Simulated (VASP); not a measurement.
# Mesh, vacuum, cutoff and functional for a single sheet of Te2Mo, part 2 of 4

Aim: find which settings matter for a slab model of a single sheet of Te2Mo, and what they cost.

VASP 6.6.1, plane waves and PAW; the level of theory is named at each step.

So far, highest filled level below the vacuum (eV): step 2 (the base run) 5.00; step 3 (another mesh, mesh points along a 3, k-mesh 3×3×1) 4.84.

## Step 4: Another mesh, mesh points along a 6, k-mesh 6×6×1

Level of this step: PBEsol, no spin polarisation; plane waves and PAW (Te, Mo) (VASP).

Input file INCAR:

```
SYSTEM = Te2Mo
PREC = Normal
ENCUT = 350
EDIFF = 1E-06
NELM = 120
ISMEAR = 0
SIGMA = 0.05
LREAL = .FALSE.
ALGO = Normal
GGA = PS
NBANDS = 15
LORBIT = 11
LWAVE = .FALSE.
LCHARG = .FALSE.
KPAR = 4
IDIPOL = 3
LDIPOL = .TRUE.
DIPOL = 0.5 0.5 0.5
LVHAR = .TRUE.
LVACPOTAV = .TRUE.
```

Input file POSCAR:

```
Te2Mo
1.0
    3.5602328140      0.0000000000      0.0000000000
   -1.7801164070      3.0832520600      0.0000000000
    0.0000000000      0.0000000000     18.5799740004
Te Mo
2 1
Direct
    0.3333333330      0.6666666670      0.5963395860
    0.3333333330      0.6666666670      0.4036604140
    0.0000000000      0.0000000000      0.5000000000
```

Input file KPOINTS:

```
Automatic mesh
0
Gamma
6 6 1
0 0 0
```

Potentials, in the order of the species: Te and Mo (PBE family, release 64).

Run with:

```bash
$ mpirun -np 4 vasp_std
```

Output:

```text
[banner, memory and clock lines left out]
running    4 mpi-ranks, on    1 nodes
[...]
[... a notice as in an earlier step ...]

 LDA part: xc-table for (Slater+PW92), standard interpolation
 POSCAR, INCAR and KPOINTS ok, starting setup
[...]
entering main loop
       N       E                     dE             d eps       ncg     rms          rms(c)
DAV:   1     0.893442250097E+02    0.89344E+02   -0.49915E+03   210   0.649E+02
DAV:   2    -0.117344310017E+02   -0.10108E+03   -0.94241E+02   320   0.143E+02
DAV:   3    -0.201766429981E+02   -0.84422E+01   -0.83302E+01   280   0.478E+01
DAV:   4    -0.204136231552E+02   -0.23698E+00   -0.23652E+00   293   0.957E+00
[...]
DAV:  21    -0.195937664076E+02   -0.14891E-05   -0.75648E-08   182   0.118E-03    0.563E-04
DAV:  22    -0.195937675505E+02   -0.11428E-05   -0.67275E-08   161   0.713E-04    0.192E-04
DAV:  23    -0.195937675920E+02   -0.41532E-07   -0.50394E-09   182   0.249E-04
 [... a notice as in an earlier step ...]

   1 F= -.19593768E+02 E0= -.19593768E+02  d E =-.456542E-14
```

The job ended after 11 s (4 MPI ranks of AMD EPYC 7R43, shared host; peak memory 0.52 GiB).

From OUTCAR (step 4):

```text
  Total       -1.7914781     -1.7914781     -0.7854996     -0.0000000      0.0000000     -0.0000000
  in kB      -14.0730931    -14.0730931     -6.1705522     -0.0000000      0.0000000     -0.0000000
  external PRESSURE =     -11.4389128 kB  Pullay stress =       0.0000000 kB

 POSITION                                       TOTAL-FORCE (eV/Angst)
 -----------------------------------------------------------------------------------
     -0.00000      2.05550     11.07997         0.000000     -0.000000     -0.205162
     -0.00000      2.05550      7.50000         0.000000      0.000000      0.205162
      0.00000      0.00000      9.28999        -0.000000      0.000000      0.000000
 -----------------------------------------------------------------------------------
    total drift:                                0.000004     -0.000002     -0.000000

  FREE ENERGIE OF THE ION-ELECTRON SYSTEM (eV)
  ---------------------------------------------------
  free  energy   TOTEN  =       -19.5937675920 eV

  energy  without entropy=      -19.5937675920  energy(sigma->0) =      -19.59376759

[... 1 part as in an earlier step ...]

[... 2 further parts left out ...]
[key lines of the parts left out:]
E-fermi :  -0.4722
```

Against the base run its depth below the vacuum changes by -0.00 eV and the energy by +0.7 meV an atom.

## Step 5: Another mesh, mesh points along a 12, k-mesh 12×12×1

INCAR is that of step 4.

POSCAR is that of step 4.

Input file KPOINTS:

```
Automatic mesh
0
Gamma
12 12 1
0 0 0
```

Run with:

```bash
$ mpirun -np 4 vasp_std
```

Output:

```text
[... set-up lines as in an earlier step ...]
 entering main loop
       N       E                     dE             d eps       ncg     rms          rms(c)
DAV:   1     0.898733707444E+02    0.89873E+02   -0.49292E+03   570   0.651E+02
DAV:   2    -0.124458139714E+02   -0.10232E+03   -0.95852E+02   895   0.138E+02
DAV:   3    -0.202166268196E+02   -0.77708E+01   -0.76805E+01   759   0.457E+01
DAV:   4    -0.204158191620E+02   -0.19919E+00   -0.19892E+00   823   0.874E+00
[...]
DAV:  21    -0.195957530170E+02   -0.20728E-05   -0.11082E-07   495   0.143E-03    0.638E-04
DAV:  22    -0.195957541288E+02   -0.11118E-05   -0.65954E-08   488   0.766E-04    0.238E-04
DAV:  23    -0.195957542000E+02   -0.71181E-07   -0.57440E-09   544   0.267E-04
 [... a notice as in an earlier step ...]

   1 F= -.19595754E+02 E0= -.19595754E+02  d E =-.196824E-11
```

Wall time 18 s (4 MPI ranks); peak memory 0.59 GiB.

Parts of OUTCAR (step 5):

```text
  Total       -1.7854977     -1.7854977     -0.8048366      0.0000000     -0.0000000     -0.0000000
  in kB      -14.0261134    -14.0261134     -6.3224552      0.0000000     -0.0000000     -0.0000000
  external PRESSURE =     -11.4582273 kB  Pullay stress =       0.0000000 kB

 POSITION                                       TOTAL-FORCE (eV/Angst)
 -----------------------------------------------------------------------------------
     -0.00000      2.05550     11.07997         0.000000     -0.000000     -0.210587
     -0.00000      2.05550      7.50000        -0.000000      0.000000      0.210587
      0.00000      0.00000      9.28999         0.000000     -0.000000      0.000000
 -----------------------------------------------------------------------------------
    total drift:                                0.000004     -0.000002     -0.000000

  FREE ENERGIE OF THE ION-ELECTRON SYSTEM (eV)
  ---------------------------------------------------
  free  energy   TOTEN  =       -19.5957542000 eV

  energy  without entropy=      -19.5957542000  energy(sigma->0) =      -19.59575420

[... 1 part as in an earlier step ...]

[... 2 further parts left out ...]
[key lines of the parts left out:]
E-fermi :  -0.5117
```

Against the base run its depth below the vacuum changes by +0.00 eV and the energy by +0.0 meV an atom.

## Step 6: Side by side

Times are for 4 MPI ranks of AMD EPYC 7R43, shared host. The runs compared:

```csv
no.,mesh points along a,highest filled level below the vacuum (eV),energy at zero smearing (eV),time,memory (GiB)
1,3,4.838,-19.72,4.8 s,0.32
2,6,5.001,-19.59,11 s,0.52
3,12,5.001,-19.60,18 s,0.59
```

## Step 7: Another vacuum, vacuum width 5

Too little vacuum lets the faces of neighbouring images overlap, and too much only costs plane waves.

INCAR is that of step 5.

Input file POSCAR:

```
Te2Mo
1.0
    3.5602328140      0.0000000000      0.0000000000
   -1.7801164070      3.0832520600      0.0000000000
    0.0000000000      0.0000000000      8.5799740062
Te Mo
2 1
Direct
    0.3333333330      0.6666666670      0.7086238259
    0.3333333330      0.6666666670      0.2913761741
    0.0000000000      0.0000000000      0.5000000000
```

Input file KPOINTS:

```
Automatic mesh
0
Gamma
9 9 1
0 0 0
```

Run with:

```bash
$ mpirun -np 4 vasp_std
```

Output:

```text
[... set-up lines as in an earlier step ...]
 entering main loop
       N       E                     dE             d eps       ncg     rms          rms(c)
DAV:   1     0.602274740246E+02    0.60227E+02   -0.55245E+03   360   0.709E+02
DAV:   2    -0.160904957502E+02   -0.76318E+02   -0.71470E+02   479   0.148E+02
DAV:   3    -0.202336212826E+02   -0.41431E+01   -0.41009E+01   437   0.387E+01
DAV:   4    -0.203234199439E+02   -0.89799E-01   -0.89776E-01   526   0.610E+00
DAV:   5    -0.203237870541E+02   -0.36711E-03   -0.36711E-03   472   0.395E-01    0.158E+01
DAV:   6    -0.198306024813E+02    0.49318E+00   -0.26692E+00   409   0.997E+00    0.630E+00
DAV:   7    -0.196823358707E+02    0.14827E+00   -0.18858E+00   367   0.958E+00    0.487E+00
DAV:   8    -0.195029458673E+02    0.17939E+00   -0.34144E-01   367   0.404E+00    0.106E+00
DAV:   9    -0.195017067403E+02    0.12391E-02   -0.68821E-02   451   0.151E+00    0.412E-01
DAV:  10    -0.195015918538E+02    0.11489E-03   -0.47059E-03   381   0.484E-01    0.136E-01
DAV:  11    -0.195025905625E+02   -0.99871E-03   -0.91848E-04   367   0.182E-01    0.884E-02
DAV:  12    -0.195027050028E+02   -0.11444E-03   -0.11293E-04   451   0.633E-02    0.299E-02
DAV:  13    -0.195028415259E+02   -0.13652E-03   -0.19335E-04   360   0.715E-02    0.321E-02
DAV:  14    -0.195028442705E+02   -0.27446E-05   -0.11245E-05   465   0.228E-02    0.667E-03
DAV:  15    -0.195028445450E+02   -0.27447E-06   -0.22925E-06   395   0.889E-03
 -----------------------------------------------------------------------------
|                                                                             |
|           W    W    AA    RRRRR   N    N  II  N    N   GGGG   !!!           |
|           W    W   A  A   R    R  NN   N  II  NN   N  G    G  !!!           |
|           W    W  A    A  R    R  N N  N  II  N N  N  G       !!!           |
|           W WW W  AAAAAA  RRRRR   N  N N  II  N  N N  G  GGG   !            |
|           WW  WW  A    A  R   R   N   NN  II  N   NN  G    G                |
|           W    W  A    A  R    R  N    N  II  N    N   GGGG   !!!           |
|                                                                             |
|     The minimum charge density times volume of the cell along the axis      |
|     of the dipole correction is larger 1E-1, which could mean that your     |
|     workfunction is not accurate as there is no field free region in        |
|     your cell. Please consider either increasing the size of your cell      |
|     along the dipole correction (vacuum dimension) or perhaps               |
|     increasing the precision of your calculation.                           |
|                                                                             |
 -----------------------------------------------------------------------------

 [... a notice as in an earlier step ...]

   1 F= -.19502845E+02 E0= -.19502845E+02  d E =-.248258E-16
 -----------------------------------------------------------------------------
|                                                                             |
|           W    W    AA    RRRRR   N    N  II  N    N   GGGG   !!!           |
|           W    W   A  A   R    R  NN   N  II  NN   N  G    G  !!!           |
|           W    W  A    A  R    R  N N  N  II  N N  N  G       !!!           |
|           W WW W  AAAAAA  RRRRR   N  N N  II  N  N N  G  GGG   !            |
|           WW  WW  A    A  R   R   N   NN  II  N   NN  G    G                |
|           W    W  A    A  R    R  N    N  II  N    N   GGGG   !!!           |
|                                                                             |
|     The minimum charge density times volume of the cell along the axis      |
|     of the dipole correction is larger 1E-1, which could mean that your     |
|     workfunction is not accurate as there is no field free region in        |
|     your cell. Please consider either increasing the size of your cell      |
|     along the dipole correction (vacuum dimension) or perhaps               |
|     increasing the precision of your calculation.                           |
|                                                                             |
 -----------------------------------------------------------------------------

 [... a notice as in an earlier step ...]
```

The job ended after 5 s (4 MPI ranks; peak memory 0.4 GiB; 16 s of CPU time).

Parts of OUTCAR (step 7):

```text
   ENCUT  =  350.0 eV  25.72 Ry    5.07 a.u.   5.43  5.43 13.09*2*pi/ulx,y,z

   NELECT =      18.0000    total number of electrons

 E-fermi :   4.5383

 k-point     1 :       0.0000    0.0000    0.0000
  band No.  band energies     occupation
    ...
      5       2.5788      2.00000
      6       2.9591      2.00000
      7       3.3862      2.00000
      8       3.3862      2.00000
      9       3.7432      2.00000
     10       7.3903      0.00000
     11       7.3903      0.00000
     12       7.6462      0.00000
     13       7.6462      0.00000
     14       8.8034      0.00000
    ...

  Total       -1.9456965     -1.9456965      0.0943827      0.0000000      0.0000000      0.0000000
  in kB      -33.0988017    -33.0988017      1.6055709      0.0000000      0.0000000      0.0000000
  external PRESSURE =     -21.5306775 kB  Pullay stress =       0.0000000 kB

 POSITION                                       TOTAL-FORCE (eV/Angst)
 -----------------------------------------------------------------------------------
     -0.00000      2.05550      6.07997        -0.000000      0.000000     -0.217298
     -0.00000      2.05550      2.50000         0.000000     -0.000000      0.217298
      0.00000      0.00000      4.28999         0.000000      0.000000     -0.000000
 -----------------------------------------------------------------------------------
    total drift:                                0.000004     -0.000002     -0.000000

  FREE ENERGIE OF THE ION-ELECTRON SYSTEM (eV)
  ---------------------------------------------------
  free  energy   TOTEN  =       -19.5028445450 eV

  energy  without entropy=      -19.5028445450  energy(sigma->0) =      -19.50284454

[... 4 parts as in an earlier step ...]

[... 13 further parts left out ...]
```

This step gave:

```yaml
electronic_cycles: 15
free_energy_toten: -19.50 eV
fermi_energy: 4.538 eV
gap_on_the_k_mesh: 1.062 eV
least_direct_gap_on_the_k_mesh: 1.062 eV
```

Force by atom:

```
atom  x (eV/Å)  y (eV/Å)  z (eV/Å)   size
 Te1     0.000     0.000    -0.217  0.217
 Te2     0.000     0.000     0.217  0.217
 Mo3     0.000     0.000     0.000  0.000
```

The program found no flat vacuum in this gap and printed no vacuum level, so no level below the vacuum can be given.

## Step 8: Another vacuum, vacuum width 8

INCAR is that of step 7.

Input file POSCAR:

```
Te2Mo
1.0
    3.5602328140      0.0000000000      0.0000000000
   -1.7801164070      3.0832520600      0.0000000000
    0.0000000000      0.0000000000     11.5799740062
Te Mo
2 1
Direct
    0.3333333330      0.6666666670      0.6545760813
    0.3333333330      0.6666666670      0.3454239187
    0.0000000000      0.0000000000      0.5000000000
```

KPOINTS is that of step 7.

Run with:

```bash
$ mpirun -np 4 vasp_std
```

Output:

```text
[... set-up lines as in an earlier step ...]
 entering main loop
       N       E                     dE             d eps       ncg     rms          rms(c)
DAV:   1     0.707724291970E+02    0.70772E+02   -0.53186E+03   360   0.688E+02
DAV:   2    -0.150583636241E+02   -0.85831E+02   -0.80856E+02   495   0.147E+02
DAV:   3    -0.202762092758E+02   -0.52178E+01   -0.51570E+01   465   0.411E+01
DAV:   4    -0.204166342669E+02   -0.14042E+00   -0.14036E+00   547   0.734E+00
[...]
DAV:  15    -0.195940245761E+02   -0.25192E-05   -0.15753E-05   430   0.252E-02    0.233E-02
DAV:  16    -0.195940217337E+02    0.28424E-05   -0.67718E-06   395   0.168E-02    0.274E-03
DAV:  17    -0.195940216487E+02    0.85012E-07   -0.33831E-07   320   0.444E-03
 [... a notice as in an earlier step ...]

   1 F= -.19594022E+02 E0= -.19594022E+02  d E =-.123385E-13
 [... a notice as in an earlier step ...]
```

Run time: 6.8 s. Hardware: 4 MPI ranks; peak memory 0.43 GiB; 24 s of CPU time.

Parts of OUTCAR (step 8):

```text
  Total       -1.7956292     -1.7956292     -0.7730100      0.0000000      0.0000000     -0.0000000
  in kB      -22.6324842    -22.6324842     -9.7431789      0.0000000      0.0000000     -0.0000000
  external PRESSURE =     -18.3360491 kB  Pullay stress =       0.0000000 kB

 POSITION                                       TOTAL-FORCE (eV/Angst)
 -----------------------------------------------------------------------------------
     -0.00000      2.05550      7.57997         0.000000     -0.000000     -0.211374
     -0.00000      2.05550      4.00000        -0.000000      0.000000      0.211374
      0.00000      0.00000      5.78999        -0.000000      0.000000      0.000000
 -----------------------------------------------------------------------------------
    total drift:                                0.000004     -0.000002     -0.000000

  FREE ENERGIE OF THE ION-ELECTRON SYSTEM (eV)
  ---------------------------------------------------
  free  energy   TOTEN  =       -19.5940216487 eV

  energy  without entropy=      -19.5940216487  energy(sigma->0) =      -19.59402165

[... 1 part as in an earlier step ...]

[... 2 further parts left out ...]
[key lines of the parts left out:]
E-fermi :   2.1046
```

The program found no flat vacuum in this gap and printed no vacuum level, so no level below the vacuum can be given.

## Step 9: Another vacuum, vacuum width 24

INCAR is that of step 8.

Input file POSCAR:

```
Te2Mo
1.0
    3.5602328140      0.0000000000      0.0000000000
   -1.7801164070      3.0832520600      0.0000000000
    0.0000000000      0.0000000000     27.5799740062
Te Mo
2 1
Direct
    0.3333333330      0.6666666670      0.5649016929
    0.3333333330      0.6666666670      0.4350983071
    0.0000000000      0.0000000000      0.5000000000
```

KPOINTS is that of step 8.

Run with:

```bash
$ mpirun -np 4 vasp_std
```

Output:

```text
[... set-up lines as in an earlier step ...]
 entering main loop
       N       E                     dE             d eps       ncg     rms          rms(c)
DAV:   1     0.102641150407E+03    0.10264E+03   -0.43990E+03   360   0.609E+02
DAV:   2    -0.992105220012E+01   -0.11256E+03   -0.10567E+03   605   0.131E+02
DAV:   3    -0.201683326702E+02   -0.10247E+02   -0.10139E+02   507   0.490E+01
DAV:   4    -0.204107712261E+02   -0.24244E+00   -0.24194E+00   470   0.979E+00
[...]
DAV:  21    -0.195953746344E+02   -0.35536E-05   -0.83589E-08   362   0.144E-03    0.466E-04
DAV:  22    -0.195953772719E+02   -0.26375E-05   -0.62536E-08   320   0.852E-04    0.255E-04
DAV:  23    -0.195953778579E+02   -0.58595E-06   -0.11930E-08   299   0.401E-04
 [... a notice as in an earlier step ...]

   1 F= -.19595378E+02 E0= -.19595378E+02  d E =-.577204E-14
```

The job ended after 20 s (4 MPI ranks; peak memory 0.66 GiB).

From OUTCAR (step 9):

```text
  Total       -1.7868237     -1.7868237     -0.8053755      0.0000000      0.0000000      0.0000000
  in kB       -9.4560769     -9.4560769     -4.2621401      0.0000000      0.0000000      0.0000000
  external PRESSURE =      -7.7247646 kB  Pullay stress =       0.0000000 kB

 POSITION                                       TOTAL-FORCE (eV/Angst)
 -----------------------------------------------------------------------------------
     -0.00000      2.05550     15.57997         0.000000     -0.000000     -0.210598
     -0.00000      2.05550     12.00000         0.000000      0.000000      0.210598
      0.00000      0.00000     13.78999        -0.000000     -0.000000      0.000000
 -----------------------------------------------------------------------------------
    total drift:                                0.000003     -0.000002     -0.000000

  FREE ENERGIE OF THE ION-ELECTRON SYSTEM (eV)
  ---------------------------------------------------
  free  energy   TOTEN  =       -19.5953778579 eV

  energy  without entropy=      -19.5953778579  energy(sigma->0) =      -19.59537786

[... 1 part as in an earlier step ...]

[... 2 further parts left out ...]
[key lines of the parts left out:]
E-fermi :  -1.8714
```

Against the base run its depth below the vacuum changes by -0.00 eV and the energy by +0.1 meV an atom.

## Step 10: The series together

Times are for 4 MPI ranks of AMD EPYC 7R43, shared host. Results by setting:

```csv
no.,vacuum width,electronic cycles,free energy (TOTEN) (eV),pressure (GPa),VBM (eV),CBM (eV),time,memory (GiB)
1,5,15,-19.50,-2.153,4.260,5.322,5 s,0.4
2,8,17,-19.59,-1.834,1.856,2.899,6.8 s,0.43
3,24,23,-19.60,-0.7725,-2.124,-1.081,20 s,0.66
```

[end of part 2 of 4]

[Lines on the potential files, build, host, timing and source positions are cut from VASP's logs without a mark.]

[Logs are printed without paths, hosts, clocks, repeated set-up lines and the standing remarks that a program may print on its own settings, such as how far it seeks lower states.]

[Hosts, paths, dates, database ids (printed as entryN), source tags and the programs' standing remarks are cut or masked in the printed files.]

[Runs that stopped without an error message from VASP are left out.]

[In band tables of VASP the shares of atoms and orbitals are scaled to a sum of 1 inside the atoms' spheres.]
